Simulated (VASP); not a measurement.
A run of VASP 6.6.1 is set up as follows.

INCAR

```
SYSTEM = B4Ir4Pd3
PREC     = Accurate       ! precision mode
ENCUT    = 520            ! plane-wave cutoff, eV
EDIFF    = 1E-6           ! SCF threshold, eV
ISMEAR   = -1             ! smearing method
SIGMA    = 0.1            ! smearing width, eV
LREAL    = .False.        ! projectors in reciprocal space
LASPH    = .True.         ! aspherical terms in the spheres
NELM     = 60             ! most SCF steps
ALGO     = Normal         ! electronic algorithm
ISIF     = 2              ! what is computed and relaxed
LWAVE    = .False.        ! write WAVECAR
LCHARG   = .False.        ! write CHGCAR
GGA      = PE             ! functional
NBANDS   = 50             ! bands
```

KPOINTS

```
regular mesh
0
Gamma
  3 3 3
  0 0 0
```

POSCAR

```
B4Ir4Pd3
1.0
    0.0000000000      4.4244870000      3.3399300000
    0.0000000000     -4.4244870000      3.3399300000
    5.1105330000      0.0000000000     -3.3399300000
B Pd Ir
4 3 4
Direct
    0.7147883894      0.3278596901      0.9778721711
    0.3466688759      0.7283540295      0.0207538040
    0.4309212313      0.5532635503      0.4930352666
    0.0524332821      0.9437140113      0.5151300266
    0.8638076105      0.5285578968      0.7239413188
    0.8118032843      0.1377653676      0.2761060343
    1.0395658407      0.0998738493      0.9280619067
    0.6403838977      0.6179114619      0.2702495024
    0.3535782878      0.3753213735      0.7291652358
    0.1354695981      0.6414548117      0.2396041665
    0.4034960630      0.9023807924      0.7701273037
```

Potentials or basis: VASP PAW PBE potentials, release 64 (B, Pd, Ir).

The run is started by

```sh
$ cat potpaw_PBE.64/B/POTCAR potpaw_PBE.64/Pd/POTCAR potpaw_PBE.64/Ir/POTCAR > POTCAR
$ mpirun -np 1 vasp_std > vasp.out
```

Task: What does it give for the largest force?

Result: 0.745 eV/Å.

Task: Estimate the pressure.

Result: -7.4 GPa.

Task: What does it give for the band gap on the k mesh?

Result: None (metal or under the smearing width).

Stress tensor (GPa, compression positive):
```
-4.37 -2.37 -0.19
-2.37 -8.76 -0.70
-0.19 -0.70 -8.94
```

Caveat: the k mesh is coarse (spacing up to 0.44 Å⁻¹), so the values aren't converged. Spin-orbit coupling is left out, which matters for the levels of Ir.

The PBE single point behind this (11 atoms in its input) took 3 min of wall time on one MPI rank of Intel Xeon Platinum 8488C (Sapphire Rapids). The host was shared with other jobs.
